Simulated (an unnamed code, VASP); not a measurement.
**Al2O3 (partly crystallised Al2O3 at 2000 K) in two plane-wave programs**

Wanted: the spread between two codes on one cell, functional and k mesh. Of the first pair: The structure shown is the start of the unnamed-code relaxation below; VASP solves that cell, so the two are compared at the walk's first step.

Main program and level: unnamed code; plane waves, with VASP 6.6.1 beside it; PBE.

## Step 1: Set-up

The cell holds 150 atoms: 60 Al and 90 O. Cell: a = 11.325 Å, b = 11.325 Å, c = 11.325 Å, α = 90.0°, β = 90.0°, γ = 90.0°. As first built, before any earlier steps moved the atoms or strained the cell (in the runner's words): 150 atoms (60 Al, 90 O) placed at random at 3 g/cm^3, melted at 5000 K for 10 ps at fixed volume with the Morse and Coulomb pair potential with partial charges (Pedone, Malavasi, Menziani, Cormack and Segre, J. Phys. Chem. B 110, 11780 (2006)). Snapshot at the end of a hold of 10 ps at 2000 K and zero pressure.

## Step 2: unnamed code: relaxation, PBE

The unnamed code runs on its default PAW (the set named soft_2) files.

The two programs are compared at the cell with which this relaxation starts, whose forces are those of its first step.

input.yaml reads:

```yaml
crystal:
  lattice:
    - [11.32468, 0.0, 0.0]
    - [0.0, 11.32468, 0.0]
    - [0.0, 0.0, 11.32468]
  atoms:
    - { symbol: Al, position: [0.33603, 0.95046, 0.7202] }
    - { symbol: Al, position: [0.30046, 0.99129, 0.15804] }
    - { symbol: Al, position: [0.26788, 0.66269, 0.40821] }
    - { symbol: Al, position: [0.77898, 0.93524, 0.76681] }
    - { symbol: Al, position: [0.80551, 0.94629, 0.23224] }
    - { symbol: Al, position: [0.2029, 0.42629, 0.21842] }
    - { symbol: Al, position: [0.58659, 0.30318, 0.69864] }
    - { symbol: Al, position: [0.84143, 0.19745, 0.80919] }
    - { symbol: Al, position: [0.37103, 0.23496, 0.57866] }
    - { symbol: Al, position: [0.14821, 0.80471, 0.2333] }
    - { symbol: Al, position: [0.50809, 0.75414, 0.38345] }
    - { symbol: Al, position: [0.95378, 0.75993, 0.85562] }
    - { symbol: Al, position: [0.43731, 0.77691, 0.61386] }
    - { symbol: Al, position: [0.57012, 0.03977, 0.35267] }
    - { symbol: Al, position: [0.0651, 0.2478, 0.17462] }
    - { symbol: Al, position: [0.32614, 0.58439, 0.95904] }
    - { symbol: Al, position: [0.062, 0.76825, 0.58265] }
    - { symbol: Al, position: [0.72799, 0.7973, 0.00102] }
    - { symbol: Al, position: [0.27038, 0.62541, 0.66906] }
    - { symbol: Al, position: [0.69472, 0.49285, 0.2554] }
    - { symbol: Al, position: [0.43652, 0.47664, 0.52298] }
    - { symbol: Al, position: [0.6679, 0.76908, 0.63306] }
    - { symbol: Al, position: [0.32289, 0.24644, 0.05874] }
    - { symbol: Al, position: [0.74468, 0.71073, 0.25194] }
    - { symbol: Al, position: [0.83823, 0.19362, 0.57906] }
    - { symbol: Al, position: [0.34467, 0.3843, 0.80407] }
    - { symbol: Al, position: [0.18903, 0.8241, 0.94471] }
    - { symbol: Al, position: [0.96821, 0.46684, 0.3088] }
    - { symbol: Al, position: [0.07922, 0.28641, 0.67738] }
    - { symbol: Al, position: [0.46036, 0.51694, 0.26681] }
[... 114 atom lines left out ...]
    - { symbol: O, position: [0.9413, 0.67945, 0.52676] }
    - { symbol: O, position: [0.11983, 0.69181, 0.86834] }
    - { symbol: O, position: [0.39557, 0.36936, 0.19929] }
    - { symbol: O, position: [0.8431, 0.46161, 0.54547] }
    - { symbol: O, position: [0.68926, 0.6163, 0.65541] }
    - { symbol: O, position: [0.06888, 0.47153, 0.43988] }
kpoints:
  mp_grid: { grid: [1, 1, 1] }
hamiltonian:
  xc: pbe
scf:
  occupations: { method: fermi_dirac, width: 0.172 }
output:
  forces: true
relax:
  f_tol: 0.05
  max_steps: 120
```

Command:

```console
$ dft run input.yaml --threads 4 --pin off --max-ram 8192MiB --backend cpu --events-out ev --progress --plain --runs-dir out
```

Numbers of over 12 decimals in the logs are rounded to 6 here.

The program printed:

```text
band count auto-derived: 523 (N_el = 720.0; filled up to band 360; 510 by the electrons, moments and atoms)
Engine: dft, aarch64-unknown-linux-gnu
Pseudopotentials: kind: paw
Pseudopotential: Al, paw, valence charge 3, recommended cutoff 420 eV (normal), Al.paw
Pseudopotential: O, paw, valence charge 6, recommended cutoff 420 eV (normal), O.paw
Functional definition: PBE
  parameter kappa = 0.804
  parameter beta = 0.066725
  exchange = pbe_x(kappa = kappa, mu = beta*pi^2/3)
  correlation = pbe_c(beta = beta)
Crystal: 150 atoms, lattice volume = 1452.372 Å³
Basis set: ecut = 420 eV, 28425 PW (Γ), exchange–correlation on 160×160×160 points (8 copies of the dense FFT grid, shifted against one another)
Bands: 523, of which v1, the nominal top of the filled ones, is band 360 counted from 1 (359 counted from 0)
Symmetry: 1 space group operations
Space group: P1 (ITA 1), of the structure as read, at distance tolerance 1.1e-4 Å
k-points: 1
Non-local potential: Al, projectors of the file, l = 0: 2, l = 1: 2, l = 2: 1
Non-local potential: O, projectors of the file, l = 0: 2, l = 1: 2, l = 2: 1
PAW form: soft (Blöchl's): semilocal exchange-correlation on the pseudo side does not see the compensation charge
PAW one-centre angular grid: Al, 110 points (default); XC on 64 Gauss nodes
PAW one-centre angular grid: O, 110 points (default); XC on 64 Gauss nodes
Initial density: superposition of atomic densities (neutral atoms: chi_scale 0, normalization atom), corrected by the library's trained network
Initial wavefunctions: pseudopotential atomic-orbital guess
Functional: x = pbe(κ = 0.804, μ = 0.219515), c = pbe(β = 0.066725)
SCF iter   1: F=—  HF=-83470.161137 eV  |F-HF|=—  |Δ(HF+E_count)|=         —  Δρ=3.28e-3  dr2=2.19e-1  ethr=1.77e-3  ⟨swp⟩=5.0  Hψ=2179  notcnv=0  defer=113
preconditioner: auto → Resta (q_TF=auto, 2.427 Å⁻¹)  ε∞=3.7  [insulator: Δε(μ)=1.703 eV  Ē_g=16.056 eV  σ=0.172 eV  W_gap=0.99  n_scr=364 (ndim 8)  ℏωp=26.1 eV  f_vac=0.007  D(μ)=0.20/eV (n_scr^D=0)  ε∞_Penn≈3.7]
SCF iter   2: F=—  HF=-83470.136564 eV  |F-HF|=—  |Δ(HF+E_count)|=   2.46e-2  Δρ=1.72e-3  dr2=7.57e-2  ethr=3.04e-5  ⟨swp⟩=3.0  Hψ=891  notcnv=0  defer=113
SCF iter   3: F=—  HF=-83470.131408 eV  |F-HF|=—  |Δ(HF+E_count)|=   5.16e-3  Δρ=4.78e-4  dr2=5.39e-3  ethr=1.05e-5  ⟨swp⟩=2.0  Hψ=659  notcnv=0  defer=113
SCF iter   4: F=—  HF=-83470.127758 eV  |F-HF|=—  |Δ(HF+E_count)|=   3.65e-3  Δρ=1.48e-4  dr2=6.14e-4  ethr=7.48e-7  ⟨swp⟩=3.0  Hψ=884  notcnv=0  defer=113
iter 5 did not close the SCF: its close was put off for the readings that it lacked (scf_convergence_deferred on its scf_iter line)
SCF iter   5: F=-83470.127665 eV  HF=-83470.127688 eV  |F-HF|=2.38e-5  |Δ(HF+E_count)|=   7.00e-5  Δρ=4.11e-5  dr2=4.34e-5  ethr=8.52e-8  ⟨swp⟩=2.0  Hψ=632  notcnv=0  defer=113
SCF iter   6: F=-83470.127683 eV  HF=-83470.127685 eV  |F-HF|=2.57e-6  |Δ(HF+E_count)|=   3.19e-6  Δρ=1.47e-5  dr2=4.22e-6  ethr=6.03e-9  ⟨swp⟩=2.0  Hψ=1491  notcnv=0
SCF 1 converged in 6 iterations: F = -83470.127683 eV  dr2 = 4.22e-6
  greatest PAW one-centre occupation: 0.874 electrons in one spin orbital (limit 2), on the O atom at site 115 (counted from 0), in its partial waves of l = 0
relax step   1: F+E_penalty+E_count = -83470.12768258 eV  Δ(F+E_penalty+E_count) = +0.000e0 eV  max|allowed force component| = 1.040e1 eV/Å  Δτ_max = 0.0000 Å  (6 SCF iters, dr2 threshold 6.25e-5 eV, accepted)
Initial density: handed on by an earlier stage of this run
Initial wavefunctions: those handed on with the density
iter 1 solved again at ethr=3.39e-4 eV; its pass at ethr=3.10e-3 eV (dr2=2.44e0 eV) is discarded
SCF iter   1: F=—  HF=-83494.229564 eV  |F-HF|=—  |Δ(HF+E_count)|=         —  Δρ=1.36e-2  dr2=2.45e0  ethr=3.39e-4  ⟨swp⟩=1.0  Hψ=1971  notcnv=0  defer=130
preconditioner: auto → Resta (q_TF=auto, 2.427 Å⁻¹)  ε∞=3.6  [insulator: Δε(μ)=2.230 eV  Ē_g=16.180 eV  σ=0.172 eV  W_gap=1.00  n_scr=364 (ndim 8)  ℏωp=26.1 eV  f_vac=0.008  D(μ)=0.05/eV (n_scr^D=0)  ε∞_Penn≈3.6]
SCF iter   2: F=—  HF=-83493.610285 eV  |F-HF|=—  |Δ(HF+E_count)|=   6.19e-1  Δρ=6.70e-3  dr2=6.66e-1  ethr=3.39e-4  ⟨swp⟩=2.0  Hψ=740  notcnv=0  defer=130
SCF iter   3: F=—  HF=-83493.422432 eV  |F-HF|=—  |Δ(HF+E_count)|=   1.88e-1  Δρ=1.01e-3  dr2=2.04e-2  ethr=9.25e-5  ⟨swp⟩=2.0  Hψ=652  notcnv=0  defer=130
SCF iter   4: F=—  HF=-83493.416398 eV  |F-HF|=—  |Δ(HF+E_count)|=   6.03e-3  Δρ=2.93e-4  dr2=2.19e-3  ethr=2.84e-6  ⟨swp⟩=2.0  Hψ=801  notcnv=0  defer=133
SCF iter   5: F=—  HF=-83493.416081 eV  |F-HF|=—  |Δ(HF+E_count)|=   3.18e-4  Δρ=7.60e-5  dr2=1.72e-4  ethr=3.04e-7  ⟨swp⟩=2.0  Hψ=646  notcnv=0  defer=133
SCF iter   6: F=-83493.416042 eV  HF=-83493.416051 eV  |F-HF|=9.61e-6  |Δ(HF+E_count)|=   2.95e-5  Δρ=2.98e-5  dr2=1.34e-5  ethr=1.39e-8  ⟨swp⟩=2.0  Hψ=1513  notcnv=0
SCF 2 converged in 6 iterations: F = -83493.416042 eV  dr2 = 1.34e-5
[...]
- { symbol: Al, position: [0.473947, 0.792172, 0.891789] }
    - { symbol: Al, position: [0.090429, 0.584896, 0.033354] }
    - { symbol: Al, position: [0.055450, 0.00728049, 0.306280] }
    - { symbol: Al, position: [0.568027, 0.294891, 0.173509] }
    - { symbol: Al, position: [0.596458, 0.560536, 0.035509] }
    - { symbol: Al, position: [0.320953, 0.965221, 0.443562] }
    - { symbol: Al, position: [0.566239, 0.299929, 0.921006] }
    - { symbol: Al, position: [0.820367, 0.337043, 0.069661] }
    - { symbol: Al, position: [0.061436, 0.311905, 0.931515] }
    - { symbol: Al, position: [0.581050, 0.280931, 0.434941] }
    - { symbol: Al, position: [0.971070, 0.493179, 0.545093] }
    - { symbol: Al, position: [0.838702, 0.572029, 0.909767] }
    - { symbol: Al, position: [1.008167, 0.740203, 0.396533] }
    - { symbol: Al, position: [0.707901, 0.527842, 0.531516] }
    - { symbol: Al, position: [0.219145, 0.422132, 0.430896] }
    - { symbol: Al, position: [0.827043, 0.193815, 0.305071] }
    - { symbol: Al, position: [0.483830, 0.038905, 0.996598] }
    - { symbol: O, position: [0.470371, 0.955046, 0.381822] }
    - { symbol: O, position: [0.804903, 0.832947, 0.882601] }
    - { symbol: O, position: [0.444229, 0.596198, 0.650421] }
    - { symbol: O, position: [0.329199, 0.127686, 0.448655] }
    - { symbol: O, position: [0.529239, 0.188990, 0.055246] }
    - { symbol: O, position: [0.861663, 0.035716, 0.101131] }
    - { symbol: O, position: [0.072125, 0.467828, 0.164767] }
    - { symbol: O, position: [0.688440, 0.602912, 0.908204] }
    - { symbol: O, position: [0.248610, 0.543134, 0.047525] }
    - { symbol: O, position: [0.190893, 0.285296, 0.810944] }
    - { symbol: O, position: [0.840791, 0.424541, 0.220342] }
    - { symbol: O, position: [0.555011, 0.746625, 0.766665] }
    - { symbol: O, position: [0.188634, 0.295942, 0.313548] }
    - { symbol: O, position: [0.551749, 0.173667, 0.802759] }
    - { symbol: O, position: [0.220504, 0.941198, 0.565289] }
    - { symbol: O, position: [0.186072, 0.295270, 0.545604] }
    - { symbol: O, position: [0.971185, 0.259219, 0.303476] }
    - { symbol: O, position: [0.785565, 0.843347, 0.366765] }
    - { symbol: O, position: [0.524374, 0.200931, 0.563637] }
    - { symbol: O, position: [0.461496, 0.948469, 0.867383] }
    - { symbol: O, position: [0.742143, 0.223312, 0.956161] }
    - { symbol: O, position: [0.967589, 0.260802, 0.061322] }
    - { symbol: O, position: [0.923918, 0.663363, 1.015151] }
    - { symbol: O, position: [0.519027, 0.193881, 0.303862] }
[...]
- { symbol: O, position: [0.579471, 0.778322, 0.271046] }
    - { symbol: O, position: [0.745341, 0.242659, 0.690148] }
    - { symbol: O, position: [0.956948, 0.650740, 0.518791] }
    - { symbol: O, position: [0.113900, 0.703945, 0.905446] }
    - { symbol: O, position: [0.393953, 0.359006, 0.179798] }
    - { symbol: O, position: [0.830858, 0.440849, 0.523352] }
    - { symbol: O, position: [0.690802, 0.608276, 0.664055] }
    - { symbol: O, position: [0.054816, 0.453974, 0.413829] }
```

Run time: 4.9 min. Hardware: 4 threads of Arm Neoverse V1, shared host; peak memory 2.2 GiB.

## Step 3: VASP: single point, PBE, start cell, pair 1

The same cell, functional, mesh and smearing now go to VASP, with its own data sets.

Lines of VASP's logs that name or quote its potential files are left out.

INCAR reads:

```
SYSTEM = Al2O3
PREC = Accurate
ENCUT = 520
EDIFF = 1E-06
NELM = 120
ISMEAR = -1
SIGMA = 0.172
LREAL = Auto
ALGO = Normal
GGA = PE
NBANDS = 465
LORBIT = 11
LWAVE = .FALSE.
LCHARG = .FALSE.
ISIF = 2
LASPH = .TRUE.
GGA_COMPAT = .FALSE.
EFERMI = MIDGAP
```

POSCAR reads:

```
Al2O3
1.0
   11.3246800000      0.0000000000      0.0000000000
    0.0000000000     11.3246800000      0.0000000000
    0.0000000000      0.0000000000     11.3246800000
Al O
60 90
Direct
    0.3360271549      0.9504639425      0.7201969504
    0.3004588209      0.9912862880      0.1580442008
    0.2678839490      0.6626942218      0.4082057948
    0.7789800683      0.9352405543      0.7668119541
    0.8055062041      0.9462872240      0.2322361427
    0.2029019805      0.4262901910      0.2184167676
    0.5865861110      0.3031785446      0.6986422574
    0.8414277490      0.1974537029      0.8091884274
    0.3710303514      0.2349558663      0.5786565272
    0.1482072783      0.8047114797      0.2332957752
    0.5080938269      0.7541405143      0.3834457133
    0.9537841246      0.7599331725      0.8556179954
    0.4373103699      0.7769137848      0.6138628200
    0.5701176545      0.0397715432      0.3526722168
    0.0650967621      0.2478039115      0.1746186206
    0.3261372507      0.5843873734      0.9590381362
    0.0619973368      0.7682512883      0.5826478099
    0.7279940802      0.7973028818      0.0010243115
    0.2703829159      0.6254128152      0.6690608476
    0.6947216169      0.4928527782      0.2553979450
    0.4365156455      0.4766403996      0.5229816648
    0.6679040821      0.7690813339      0.6330598304
    0.3228877107      0.2464440496      0.0587389666
    0.7446832935      0.7107308992      0.2519364786
    0.8382311906      0.1936213650      0.5790627197
    0.3446719907      0.3843022496      0.8040668699
    0.1890296238      0.8241027561      0.9447066054
    0.9682127884      0.4668387981      0.3088034276
    0.0792163664      0.2864098588      0.6773789635
    0.4603573788      0.5169417591      0.2668066559
[... 114 atom lines left out ...]
    0.9412981206      0.6794540773      0.5267610211
    0.1198267854      0.6918076272      0.8683424167
    0.3955696761      0.3693614301      0.1992903994
    0.8430966703      0.4616112773      0.5454723665
    0.6892556787      0.6162999749      0.6554092478
    0.0688761184      0.4715276723      0.4398799789
```

KPOINTS reads:

```
Automatic mesh
0
Gamma
1 1 1
0 0 0
```

The projector-augmented-wave data sets are Al and O (PBE family, release 64).

Command:

```console
$ export OMP_NUM_THREADS=3
$ mpirun -np 1 vasp_gam
```

The program printed:

```text
[banner, memory and clock lines left out]
running    1 mpi-ranks, on    1 nodes
[...]
Offloading initialized ...    1 GPUs detected
[...]
LDA part: xc-table for (Slater+PW92), standard interpolation
 POSCAR, INCAR and KPOINTS ok, starting setup
[...]
entering main loop
       N       E                     dE             d eps       ncg     rms          rms(c)
DAV:   1     0.607714929490E+04    0.60771E+04   -0.43164E+05   946   0.155E+03
DAV:   2    -0.698274472137E+03   -0.67754E+04   -0.65123E+04  1131   0.370E+02
DAV:   3    -0.119900346358E+04   -0.50073E+03   -0.49677E+03  1092   0.104E+02
DAV:   4    -0.120749026690E+04   -0.84868E+01   -0.84504E+01  1092   0.150E+01
[...]
DAV:  16    -0.104759510230E+04    0.11776E-04   -0.42918E-05  1084   0.216E-02    0.829E-03
DAV:  17    -0.104759510180E+04    0.49686E-06   -0.26504E-05  1108   0.129E-02    0.762E-03
DAV:  18    -0.104759510184E+04   -0.35769E-07   -0.82251E-06  1052   0.537E-03
   1 F= -.10475951E+04 E0= -.10475623E+04  d E =-.656452E-01
```

Hardware: 1 × NVIDIA H100 80GB HBM3 (shared with other runs) with 1 MPI rank × 3 threads of AMD EPYC 7R13 (Zen 3), shared host.

OUTCAR, selected parts (step 3):

```text
  FREE ENERGIE OF THE ION-ELECTRON SYSTEM (eV)
  ---------------------------------------------------
  free  energy   TOTEN  =     -1047.5951018361 eV

  energy  without entropy=    -1047.5294566726  energy(sigma->0) =    -1047.56227925
```

The run ends at a pressure of 13.26 GPa, with forces up to 12 eV/Å.

## Step 4: Side by side

Known differences besides the potentials themselves: the cutoff is 420 eV in the unnamed code and 520 eV in VASP (PREC = Accurate, projectors in real space). Total energies have different zeros and are not compared.

Forces on 8 of the 150 atoms, those with the largest forces and the largest differences (eV/Å; atoms numbered as in POSCAR):

```tsv
atom	unnamed code x, y, z	VASP x, y, z
Al42	3.626, 6.767, -6.331	3.609, 6.866, -6.388
Al44	-5.373, -3.383, -7.513	-5.436, -3.366, -7.613
Al55	9.872, -2.256, 0.436	10.029, -2.250, 0.422
Al60	-10.402, 3.297, 4.040	-10.539, 3.310, 4.051
O68	-9.996, 3.427, -0.629	-10.159, 3.472, -0.651
O86	6.618, 1.321, 6.747	6.717, 1.317, 6.847
O108	0.916, -9.643, -1.914	0.937, -9.785, -1.952
O150	-6.453, 1.646, -2.709	-6.596, 1.698, -2.789
```

The forces differ by 36 meV/Å r.m.s., which is 1.5 % of the r.m.s. force of 2.499 eV/Å (both taken over all components).

## Step 5: unnamed code: relaxation, PBE

This run makes the geometry at which the two programs are then compared.

The structure compared here is the end of the unnamed-code relaxation.

This is the run of step 2 again, met here at its other cell.

## Step 6: VASP: single point, PBE, relaxed atoms in a fixed cell, pair 2

The same cell, functional, mesh and smearing now go to VASP, with its own data sets.

INCAR is that of step 3.

POSCAR reads:

```
Al2O3
1.0
   11.3246800000      0.0000000000      0.0000000000
    0.0000000000     11.3246800000      0.0000000000
    0.0000000000      0.0000000000     11.3246800000
Al O
60 90
Direct
    0.3016900000      0.9391000000      0.7001700000
    0.2847300000      0.0106900000      0.1620500000
    0.3050800000      0.6564800000      0.3882400000
    0.8198200000      0.9418100000      0.7446400000
    0.8139800000      0.9467800000      0.2377500000
    0.2323800000      0.4393800000      0.1614500000
    0.5862600000      0.2878600000      0.6846400000
    0.8279500000      0.2125100000      0.8231900000
    0.3526900000      0.2126900000      0.5834400000
    0.1949200000      0.7969200000      0.2254000000
    0.5093500000      0.8033000000      0.4064300000
    0.9594300000      0.7774100000      0.8918500000
    0.4544000000      0.7709000000      0.6275400000
    0.5285600000      0.0342600000      0.2634100000
    0.0781600000      0.2559900000      0.1812000000
    0.3281000000      0.5992000000      0.9323200000
    0.9753600000      0.7407900000      0.6485700000
    0.7078700000      0.8491100000      0.0050600000
    0.2726500000      0.6319300000      0.6644400000
    0.7130300000      0.4956600000      0.2681200000
    0.4354300000      0.4816700000      0.5377300000
    0.6769300000      0.7729200000      0.6652900000
    0.3460900000      0.2466000000      0.0581000000
    0.7261000000      0.7182700000      0.2783100000
    0.8218700000      0.1977300000      0.5628400000
    0.3204600000      0.3778400000      0.7991200000
    0.1927300000      0.8380300000      0.9486700000
    0.9715800000      0.4905900000      0.2793600000
    0.0682500000      0.2820400000      0.6798700000
    0.4426400000      0.4902300000      0.2738200000
[... 114 atom lines left out ...]
    0.9569500000      0.6507400000      0.5187900000
    0.1139000000      0.7039400000      0.9054500000
    0.3939500000      0.3590100000      0.1798000000
    0.8308600000      0.4408500000      0.5233500000
    0.6908000000      0.6082800000      0.6640500000
    0.0548200000      0.4539700000      0.4138300000
```

KPOINTS is that of step 3.

The program printed:

```text
[... set-up lines as in an earlier step ...]
 entering main loop
       N       E                     dE             d eps       ncg     rms          rms(c)
DAV:   1     0.600976947570E+04    0.60098E+04   -0.43130E+05   954   0.155E+03
DAV:   2    -0.760856620955E+03   -0.67706E+04   -0.65342E+04  1147   0.369E+02
DAV:   3    -0.123607020439E+04   -0.47521E+03   -0.47202E+03  1108   0.101E+02
DAV:   4    -0.124383655669E+04   -0.77664E+01   -0.77362E+01  1084   0.144E+01
[...]
DAV:  17    -0.110250626557E+04    0.34616E-05   -0.22963E-05  1100   0.129E-02    0.108E-02
DAV:  18    -0.110250626545E+04    0.12651E-06   -0.18849E-05  1076   0.800E-03    0.540E-03
DAV:  19    -0.110250626483E+04    0.62003E-06   -0.23675E-06   716   0.374E-03
   1 F= -.11025063E+04 E0= -.11025061E+04  d E =-.310271E-03
```

From OUTCAR (step 6):

```text
  FREE ENERGIE OF THE ION-ELECTRON SYSTEM (eV)
  ---------------------------------------------------
  free  energy   TOTEN  =     -1102.5062648277 eV

  energy  without entropy=    -1102.5059545566  energy(sigma->0) =    -1102.50610969
```

The run ends at a pressure of 2.30 GPa, with forces up to 0.040 eV/Å.

## Step 7: Side by side

Both answers:

```tsv
quantity	unnamed code	VASP	difference
gap on the k mesh (eV)	3.556	3.537	+0.019
```

The largest component of a force difference here is 30 meV/Å. A gap on the mesh is an upper bound, since the band edges may lie between its points.

## Step 8: What came out

```yaml
r_m_s_force_difference_single_point_pbe_start_cell_pair_1: 1.5 % of the r.m.s. force
difference_in_gap_on_the_k_mesh_single_point_pbe_relaxed_atoms_in_a_fixed_cell_pair_2: 0.019 eV
r_m_s_force_difference_single_point_pbe_relaxed_atoms_in_a_fixed_cell_pair_2: 8.9 meV/Å
```

**Reading.** The r.m.s. force difference is 8.9 meV/Å (single point, PBE, relaxed atoms in a fixed cell, pair 2), within the 12 meV/Å picked in this series as the mark of a large difference. Such differences can come from data sets, numerical settings and the points named under the comparisons, not from the functional's error against experiment.

[Lines on the potential files, build, host, timing and source positions are cut from VASP's logs without a mark.]

[Logs are printed without paths, hosts, clocks, repeated set-up lines and the standing remarks that a program may print on its own settings, such as how far it seeks lower states.]

[Hosts, paths, dates, database ids (printed as entryN), source tags and the programs' standing remarks are cut or masked in the printed files.]

[VASP runs that did not converge can be left out without a line of their own.]
